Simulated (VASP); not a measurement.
Set up this calculation in VASP 6.6.1, as the native input.

- Task: single point
- Functional: PBEsol
- Potentials or basis: VASP PAW PBE potentials, release 64 (Ba_sv, Cd, Ge_d)
- Cutoff: 520 eV
- k mesh: 6 × 6 × 6
- Occupations: gaussian, width 0.1 eV
- Spin: no spin polarisation
- Dipole correction: no
- Further INCAR settings: ALGO = Fast; EDIFF = 1e-07; NBANDS = 39

The structure of BaCd2Ge2 (w002) lies in POSCAR:

```
BaCd2Ge2
1.0
   -2.3390000000      2.3390000000      5.7200000000
    2.3390000000     -2.3390000000      5.7200000000
    2.3390000000      2.3390000000     -5.7200000000
Ba Cd Ge
1 2 2
Direct
    0.0000000000      0.0000000000      0.0000000000
    0.7500000000      0.2500000000      0.5000000000
    0.2500000000      0.7500000000      0.5000000000
    0.3873400000      0.3873400000      0.0000000000
    0.6126600000      0.6126600000      0.0000000000
```

The input as run:

INCAR

```
  PREC = Accurate
  ENCUT = 520
  EDIFF = 1E-7
  ISMEAR = 0
  SIGMA = 0.1
  LREAL = False
  LASPH = True
  NELM = 100
  ALGO = Fast
  ISIF = 2
  LWAVE = False
  LCHARG = False
  GGA = PS
  NBANDS = 39
```

KPOINTS

```
regular mesh
0
Gamma
  6 6 6
```

Potentials or basis: VASP PAW PBE potentials, release 64 (Ba_sv, Cd, Ge_d).

Command:

```bash
$ cat potpaw_PBE.64/Ba_sv/POTCAR potpaw_PBE.64/Cd/POTCAR potpaw_PBE.64/Ge_d/POTCAR > POTCAR
$ mpirun -np 1 vasp_std > vasp.out
```

Results of the run:

- Pressure: -1.1 GPa
- Largest force: 0.030 eV/Å
- Band gap on the k mesh: none (metal or under the smearing width)

Caveat: the PAW data sets were made with another functional, which shifts forces and pressure a little.

It took 6.7 min on 1 thread of Intel(R) Xeon(R) 6975P-C (Granite Rapids), on a shared host, peak memory 0.44 GiB.
